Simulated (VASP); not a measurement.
# SbAs (R3m) in VASP: further runs

SbAs is run at these levels: r2SCAN; tasks: single point.

Everything below comes from runs of VASP 6.6.1. Logs are shortened: lines on timing, memory, paths and dates and some standing lists are left out, and cuts for length are marked.

### 1 The cell of the first run

The structure is trigonal, space group R3m (No. 160). The conventional cell has a = 4.121 Å, b = 4.121 Å, c = 10.850 Å, α = 90.00°, β = 90.00°, γ = 120.00°. Sb (site symmetry 3m) has 6 As at 2.74 to 3.28 Å within 3.6 Å. Within 3.6 Å of As (site symmetry 3m) lie 6 Sb at 2.74 to 3.28 Å.

### 2 Single point, r2SCAN

File POSCAR:

```
SbAs
1.0
    2.0605588031      1.1896685733      3.6168081784
   -2.0605588031      1.1896685733      3.6168081784
    0.0000000000     -2.3793371467      3.6168081784
Sb As
1 1
Direct
    0.2291000000      0.2291000000      0.2291000000
    0.7709000000      0.7709000000      0.7709000000
```

File INCAR.step1:

```
PREC = Accurate ; ENCUT = 550
ISMEAR = -1 ; SIGMA = 0.05
LREAL = False ; LASPH = True
NELM = 120 ; NBANDS = 12
GGA = PE ; ALGO = Normal
EDIFF = 1E-5 ; LWAVE = True
LCHARG = False ; GGA_COMPAT = False
```

File INCAR.step2:

```
PREC = Accurate ; ENCUT = 550
EDIFF = 1E-6 ; ISMEAR = -1
SIGMA = 0.05 ; LREAL = False
LASPH = True ; NELM = 120
ALGO = Normal ; ISIF = 2
LWAVE = False ; LCHARG = False
METAGGA = R2SCAN ; LMIXTAU = True
NBANDS = 12 ; ISTART = 1
GGA_COMPAT = False
```

File KPOINTS:

```
Automatic mesh
0
Gamma
  6 6 6
```

Potentials or basis: VASP PAW PBE potentials, release 64 (Sb, As).

Started as:

```console
cat potpaw_PBE.64/Sb/POTCAR potpaw_PBE.64/As/POTCAR > POTCAR
cp INCAR.step1 INCAR
mpirun -np 1 vasp_std > vasp.out
cp INCAR.step2 INCAR
mpirun -np 1 vasp_std > vasp.out
```

OUTCAR:

```text
PREC = Accurate
   ENCUT = 550
   EDIFF = 1E-6
   ISMEAR = -1
   LREAL = False
   LASPH = True
   NELM = 120
   ISIF = 2
   METAGGA = R2SCAN
   ISTART = 1

 ion  position               nearest neighbor table
   1  0.229  0.229  0.229-   2 2.74   2 2.74   2 2.74   2 3.28   2 3.28   2 3.28
   2  0.771  0.771  0.771-   1 2.74   1 2.74   1 2.74   1 3.28   1 3.28   1 3.28

  LATTYP: Found a trigonal (rhomboedric) cell.
 ALAT       =     4.3292626733
 COS(alpha) =     0.5469207325

  Lattice vectors:

 A1 = (   2.0605588031,   1.1896685733,   3.6168081784)
 A2 = (  -2.0605588031,   1.1896685733,   3.6168081784)
 A3 = (   0.0000000000,  -2.3793371467,   3.6168081784)

Analysis of symmetry for initial positions (statically):
=====================================================================
 Subroutine PRICEL returns:
 Original cell was already a primitive cell.

 Routine SETGRP: Setting up the symmetry group for a
 trigonal (rhombohedral) supercell.

 Subroutine GETGRP returns: Found  6 space group operations
 (whereof  6 operations were pure point group operations)
 out of a pool of 12 trial point group operations.

The static configuration has the point symmetry C_3v.

Analysis of symmetry for dynamics (positions and initial velocities):
=====================================================================
 Subroutine PRICEL returns:
 Original cell was already a primitive cell.

 Routine SETGRP: Setting up the symmetry group for a
 trigonal (rhombohedral) supercell.

 Subroutine GETGRP returns: Found  6 space group operations
 (whereof  6 operations were pure point group operations)
 out of a pool of 12 trial point group operations.

The dynamic configuration has the point symmetry C_3v.

 Subroutine INISYM returns: Found  6 space group operations
 (whereof  6 operations are pure point group operations),
 and found     1 'primitive' translations

----------------------------------------------------------------------------------------

                                     Primitive cell

  volume of cell :      53.1971

  direct lattice vectors                    reciprocal lattice vectors
     2.060558803  1.189668573  3.616808178     0.242652624  0.140095040  0.092162293
    -2.060558803  1.189668573  3.616808178    -0.242652624  0.140095040  0.092162293
     0.000000000 -2.379337147  3.616808178     0.000000000 -0.280190081  0.092162293

  length of vectors
     4.329262673  4.329262673  4.329266295     0.294958987  0.294958987  0.294958250

  position of ions in fractional coordinates (direct lattice)
     0.229100000  0.229100000  0.229100000
     0.770900000  0.770900000  0.770900000

  ion indices of the primitive-cell ions
   primitive index   ion index
                 1           1
                 2           2

----------------------------------------------------------------------------------------

 KPOINTS: Automatic mesh

Automatic generation of k-mesh.
 Grid dimensions read from file:
 generate k-points for:    6    6    6

 Generating k-lattice:

  Cartesian coordinates                     Fractional coordinates (reciprocal lattice)
     0.040442104  0.023349173  0.015360382     0.166666667 -0.000000000  0.000000000
    -0.040442104  0.023349173  0.015360382    -0.000000000  0.166666667  0.000000000
     0.000000000 -0.046698347  0.015360382     0.000000000  0.000000000  0.166666667

  Length of vectors
     0.049159831  0.049159831  0.049159708

  Shift w.r.t. Gamma in fractional coordinates (k-lattice)
     0.000000000  0.000000000  0.000000000

 Subroutine IBZKPT returns following result:
 ===========================================

 Found     32 irreducible k-points:

 Following reciprocal coordinates:
            Coordinates               Weight
  0.000000  0.000000  0.000000      1.000000
  0.166667 -0.000000 -0.000000      6.000000
  0.333333 -0.000000 -0.000000      6.000000
  0.500000 -0.000000 -0.000000      3.000000
  0.166667  0.166667 -0.000000      6.000000
  0.333333  0.166667 -0.000000     12.000000
[... 16 lines left out ...]
  0.500000  0.500000  0.166667      6.000000
 -0.333333  0.500000  0.166667     12.000000
 [... further k-points ...]
   k-points           NKPTS =     32   k-points in BZ     NKDIM =     32   number of bands    NBANDS=     12
   number of dos      NEDOS =    301   number of ions     NIONS =      2
   total plane-waves  NPLWV =  46656
   dimension x,y,z NGX =    36 NGY =   36 NGZ =   36
   dimension x,y,z NGXF=    72 NGYF=   72 NGZF=   72
   ions per type =               1   1
   NGX,Y,Z   is equivalent  to a cutoff of  13.82, 13.82, 13.82 a.u.
   NGXF,Y,Z  is equivalent  to a cutoff of  27.65, 27.65, 27.65 a.u.
 SYSTEM =  unknown system
   PREC   = accura    normal or accurate (medium, high low for compatibility)
   ISTART =      1    job   : 0-new  1-cont  2-samecut
   ICHARG =      0    charge: 1-file 2-atom 10-const
   ISPIN  =      1    spin polarized calculation?
   LNONCOLLINEAR =      F non collinear calculations
   LSORBIT =      F    spin-orbit coupling
   LASPH  =      T    aspherical Exc in radial PAW
   ENCUT  =  550.0 eV  40.42 Ry    6.36 a.u.   8.28  8.28  8.28*2*pi/ulx,y,z
   NELM   =    120;   NELMIN=  2; NELMDL=  0     # of ELM steps
   EDIFF  = 0.1E-05   stopping-criterion for ELM
   LREAL  =      F    real-space projection
   EDIFFG = 0.1E-04   stopping-criterion for IOM
   NSW    =      0    number of steps for IOM
   IBRION =     -1    ionic relax: 0-MD 1-quasi-New 2-CG
   NFREE  =      0    steps in history (QN), initial steepest desc. (CG)
   ISIF   =      2    stress and relaxation
   ISYM   =      2    0-nonsym 1-usesym 2-fastsym
   POTIM  = 0.5000    time-step for ionic-motion
   TEBEG  =    0.0;   TEEND  =   0.0 temperature during run
   PSTRESS=    0.0 pullay stress
   NELECT =      10.0000    total number of electrons
   NUPDOWN=      -1.0000    fix difference up-down
   EMIN   =  10.00;   EMAX   =-10.00  energy-range for DOS
   EFERMI =   0.00;   METHOD = LEGACY
   ISMEAR =    -1;   SIGMA  =   0.05  broadening in eV -4-tet -1-fermi 0-gaus
   EFERMI_NEDOS =   21; number of points for ismear=-14 and -15
   IALGO  =     38    algorithm
   IMIX   =      4    mixing-type and parameters
     AMIX     =   0.40;   BMIX     =  1.00
     AMIX_MAG =   1.60;   BMIX_MAG =  1.00
  volume/ion in A,a.u.               =      26.60       179.50
  Fermi-wavevector in a.u.,A,eV,Ry     =   0.937804  1.772193 11.966012  0.879477
  Thomas-Fermi vector in A             =   2.064952
   LORBIT       =      0    0 simple, 1 ext, 2 COOP (PROOUT), +10 PAW based schemes
   METAGGA = R2SCAN    functional components
   LHFCALC =     F    Hartree Fock is set to
   AEXX    =    0.0000 exact exchange contribution
   IVDW    =     0    specifies the selected vdW correction
   LEPSILON=     F    determine dielectric tensor
   LRPA    =     F    only Hartree local field effects (RPA)
 non-spin polarized calculation
  energy-cutoff  :      550.00
  volume of cell :       53.20
 maximum number of plane-waves:      1569
 NGX is ok and might be reduce to    36
   NGX = 17   NGY = 17   NGZ = 17

 number of electron      10.0000000 magnetization

 Free energy of the ion-electron system (eV)
  ---------------------------------------------------
  ext. energy  EPLUGINS =         0.00000000
  ---------------------------------------------------
  free energy    TOTEN  =       -40.43799016 eV

  energy without entropy =      -40.43568215  energy(sigma->0) =      -40.43683616

 E-fermi :   6.0303     XC(G=0): -10.0430

 val. band max:        6.0226892729   @ k =   0.3333   0.1667   0.1667
 cond. band min:       6.5666357200   @ k =   0.5000   0.5000   0.5000
 fundamental gap:      0.5439464472
 Fermi energy:         6.0302719281

 k-point     1 :       0.0000    0.0000    0.0000
  band No.  band energies     occupation
      1      -8.1261      2.00000
      2       0.5717      2.00000
      3       3.9107      2.00000
      4       3.9107      2.00000
      5       3.9239      2.00000
      6       8.0644      0.00000
      7       9.0597      0.00000
      8       9.0597      0.00000
      9      12.3152      0.00000
     10      12.3153      0.00000
     11      12.7945      0.00000
     12      14.2317      0.00000

 k-point     2 :       0.1667   -0.0000   -0.0000
  band No.  band energies     occupation
      1      -7.7999      2.00000
      2      -0.6440      2.00000
      3       3.7947      2.00000
      4       3.8238      2.00000
      5       4.4489      2.00000
      6       7.9420      0.00000
      7       8.4580      0.00000
      8       8.5383      0.00000
      9      11.5361      0.00000
     10      12.3394      0.00000
     11      12.4607      0.00000
     12      15.9221      0.00000

 k-point     3 :       0.3333   -0.0000   -0.0000
  band No.  band energies     occupation
      1      -6.8668      2.00000
      2      -2.7843      2.00000
      3       3.6110      2.00000
      4       3.7695      2.00000
      5       5.1095      2.00000
      6       6.8559      0.00000
      7       7.4046      0.00000
      8       7.5696      0.00000
      9      12.7017      0.00000
     10      13.5642      0.00000
     11      14.1680      0.00000
     12      18.0472      0.00000

 k-point     4 :       0.5000   -0.0000   -0.0000
  band No.  band energies     occupation
      1      -5.8979      2.00000
      2      -4.2287      2.00000
      3       3.5399      2.00000
      4       3.8034      2.00000
      5       5.7353      1.99453
      6       5.9031      1.85425
      7       6.8755      0.00000
      8       7.1498      0.00000
      9      14.6724      0.00000
     10      15.5435      0.00000
     11      16.4276      0.00000
     12      16.7012      0.00000

 k-point     5 :       0.1667    0.1667   -0.0000
  band No.  band energies     occupation
      1      -7.7204      2.00000
      2      -0.6711      2.00000
      3       3.0786      2.00000
      4       3.2971      2.00000
      5       5.2670      2.00000
      6       7.1714      0.00000
      7       8.4811      0.00000
      8       9.6253      0.00000
      9      11.4311      0.00000
     10      13.0607      0.00000
     11      13.3156      0.00000
     12      14.8438      0.00000
[... 228 lines left out ...]
      1      -5.6037      2.00000
      2      -3.7262      2.00000
      3       1.2834      2.00000
      4       1.4030      2.00000
      5       5.0636      2.00000
      6       6.9505      0.00000
      7      10.2383      0.00000
      8      10.7528      0.00000
      9      12.6455      0.00000
     10      13.2230      0.00000
     11      17.2283      0.00000
     12      17.6379      0.00000

 k-point    22 :      -0.1667    0.3333    0.1667
  band No.  band energies     occupation
      1      -6.1493      2.00000
      2      -3.1403      2.00000
      3       1.4043      2.00000
      4       2.5022      2.00000
      5       4.1037      2.00000
      6       7.6300      0.00000
      7       9.6096      0.00000
      8       9.7910      0.00000
      9      11.9487      0.00000
     10      15.2964      0.00000
     11      15.6640      0.00000
     12      16.9885      0.00000

 k-point    23 :       0.5000    0.5000    0.1667
  band No.  band energies     occupation
      1      -6.0971      2.00000
      2      -2.7416      2.00000
      3       0.5055      2.00000
      4       2.3599      2.00000
      5       3.0810      2.00000
      6       8.4498      0.00000
      7      10.2134      0.00000
      8      11.5664      0.00000
      9      12.1205      0.00000
     10      16.5526      0.00000
     11      16.6950      0.00000
     12      17.2244      0.00000

 k-point    24 :      -0.3333    0.5000    0.1667
  band No.  band energies     occupation
      1      -5.5703      2.00000
      2      -3.3227      2.00000
      3       0.4062      2.00000
      4       1.3172      2.00000
      5       4.0489      2.00000
      6       8.2318      0.00000
      7       9.9005      0.00000
      8      12.1631      0.00000
      9      12.5459      0.00000
     10      14.4468      0.00000
     11      17.1413      0.00000
     12      18.3381      0.00000

 [... further k-points ...]

------------------------ aborting loop because EDIFF is reached ----------------------------------------

  FORCE on cell =-STRESS in cart. coord.  units (eV):
  Direction    XX          YY          ZZ          XY          YZ          ZX
  --------------------------------------------------------------------------------------
  -------------------------------------------------------------------------------------
  Total       -0.4273488     -0.4273520      0.1585362      0.0000000     -0.0000000      0.0000000
  in kB      -12.8707944    -12.8708895      4.7747572      0.0000000     -0.0000000      0.0000000
  external PRESSURE =      -6.9889756 kB  Pullay stress =       0.0000000 kB

 VOLUME and BASIS-vectors are now :
 -----------------------------------------------------------------------------
  energy-cutoff  :      550.00
  volume of cell :       53.20
      direct lattice vectors                 reciprocal lattice vectors
     2.060558803  1.189668573  3.616808178     0.242652624  0.140095040  0.092162293
    -2.060558803  1.189668573  3.616808178    -0.242652624  0.140095040  0.092162293
     0.000000000 -2.379337147  3.616808178     0.000000000 -0.280190081  0.092162293

 POSITION                                       TOTAL-FORCE (eV/Angst)
 -----------------------------------------------------------------------------------
      0.00000     -0.00000      2.48583         0.000000     -0.000000      0.022472
      0.00000     -0.00000      8.36459         0.000000      0.000000     -0.022472
 -----------------------------------------------------------------------------------
    total drift:                                0.000000      0.000029      0.000935

  FREE ENERGIE OF THE ION-ELECTRON SYSTEM (eV)
  ---------------------------------------------------
  free  energy   TOTEN  =       -40.4379901598 eV

  energy  without entropy=      -40.4356821507  energy(sigma->0) =      -40.43683616
```

Run time: 2.4 min. Hardware: 1 thread of Intel Xeon 8259CL, shared host; peak memory 0.22 GiB.

What came out:

- Free energy: -40.4380 eV
- Pressure: -0.7 GPa
- Largest force: 0.022 eV/Å
- Band gap on the k mesh: zero (bands 5 and 6 overlap by 0.12 eV)

Forces in eV/Å, atoms in the order of the input:
```
Sb   0.000  0.000  0.022
As   0.000  0.000 -0.022
```

Levels at points of the mesh, in eV from the Fermi level:
| k point | band 1 | band 2 | band 3 | band 4 | band 5 | band 6 | band 7 | band 8 | band 9 | band 10 |
| --- | --- | --- | --- | --- | --- | --- | --- | --- | --- | --- |
| (0.00, 0.00, 0.00) | -14.16 | -5.46 | -2.12 | -2.12 | -2.11 | 2.03 | 3.03 | 3.03 | 6.28 | 6.29 |
| (0.50, 0.00, 0.00) | -11.93 | -10.26 | -2.49 | -2.23 | -0.29 | -0.13 | 0.85 | 1.12 | 8.64 | 9.51 |
| (0.50, 0.50, 0.00) | -11.79 | -8.83 | -5.64 | -4.02 | -3.88 | 1.84 | 5.40 | 6.39 | 7.13 | 10.02 |
| (0.50, 0.50, 0.50) | -12.78 | -9.45 | -1.76 | -1.76 | -0.71 | 0.54 | 0.54 | 1.53 | 7.95 | 9.95 |

Caveat: semilocal functionals underestimate gaps, and a narrow one can read as zero; the PAW data sets were made with another functional, which shifts forces and pressure a little; spin-orbit coupling is left out, which moves the levels of the heavy elements.

### 3 Single point, r2SCAN

File POSCAR:

```
SbAs
1.0
    2.0464449437      1.1815199027      3.6668687992
   -2.0464449437      1.1815199027      3.6668687992
    0.0000000000     -2.3630398054      3.6668687992
Sb As
1 1
Direct
    0.2291000000      0.2291000000      0.2291000000
    0.7709000000      0.7709000000      0.7709000000
```

File INCAR.step1:

```
SYSTEM = SbAs
ALGO = Normal ; EDIFF = 1E-5
ENCUT = 550 ; GGA = PE
GGA_COMPAT = .FALSE. ; ISMEAR = -1
LASPH = .TRUE. ; LCHARG = .FALSE.
LREAL = .FALSE. ; LWAVE = .TRUE.
NBANDS = 12 ; NELM = 120
PREC = Accurate ; SIGMA = 0.05
```

File INCAR.step2:

```
SYSTEM = SbAs
ALGO = Normal ; EDIFF = 1E-6
ENCUT = 550 ; GGA_COMPAT = .FALSE.
ISIF = 2 ; ISMEAR = -1
ISTART = 1 ; LASPH = .TRUE.
LCHARG = .FALSE. ; LMIXTAU = .TRUE.
LREAL = .FALSE. ; LWAVE = .FALSE.
METAGGA = R2SCAN ; NBANDS = 12
NELM = 120 ; PREC = Accurate
SIGMA = 0.05
```

File KPOINTS:

```
k-points
0
G
  6 6 6
  0 0 0
```

Potentials or basis: VASP PAW PBE potentials, release 64 (Sb, As).

Started as:

```console
cat potpaw_PBE.64/Sb/POTCAR potpaw_PBE.64/As/POTCAR > POTCAR
cp INCAR.step1 INCAR
mpirun -np 1 vasp_std > vasp.out
cp INCAR.step2 INCAR
mpirun -np 1 vasp_std > vasp.out
```

Run time: 2.9 min. Hardware: 1 thread of Intel Xeon 8259CL, shared host; peak memory 0.22 GiB.

Results (log left out):

```
Free energy            : -40.4436 eV
Pressure               : -0.5 GPa
Largest force          : 0.020 eV/Å
Band gap on the k mesh : zero (bands 5 and 6 overlap by 0.16 eV)
```

Forces on the atoms (eV/Å):
```
Sb   0.000  0.000 -0.020
As   0.000  0.000  0.020
```

Stress tensor (GPa, compression positive):
```
-0.70  0.00  0.00
 0.00 -0.70  0.00
 0.00  0.00  0.01
```

Levels at points of the mesh, in eV from the Fermi level:
| k point | band 2 | band 3 | band 4 | band 5 | band 6 | band 7 | band 8 | band 9 |
| --- | --- | --- | --- | --- | --- | --- | --- | --- |
| (0.00, 0.00, 0.00) | -5.51 | -2.27 | -2.06 | -2.06 | 2.01 | 3.00 | 3.00 | 6.36 |
| (0.50, 0.00, 0.00) | -10.26 | -2.51 | -2.37 | -0.31 | -0.16 | 0.73 | 1.14 | 8.53 |
| (0.50, 0.50, 0.00) | -8.86 | -5.66 | -3.97 | -3.95 | 1.83 | 5.33 | 6.36 | 7.08 |
| (0.50, 0.50, 0.50) | -9.50 | -1.71 | -1.71 | -0.57 | 0.63 | 0.63 | 1.60 | 7.86 |

Caveat: semilocal functionals underestimate gaps, and a narrow one can read as zero; the PAW data sets were made with another functional, which shifts forces and pressure a little; spin-orbit coupling is left out, which moves the levels of the heavy elements.

(Part 1 of 2 ends here.)

The gap in the log of VASP goes by the Fermi energy; the results here count the filled bands.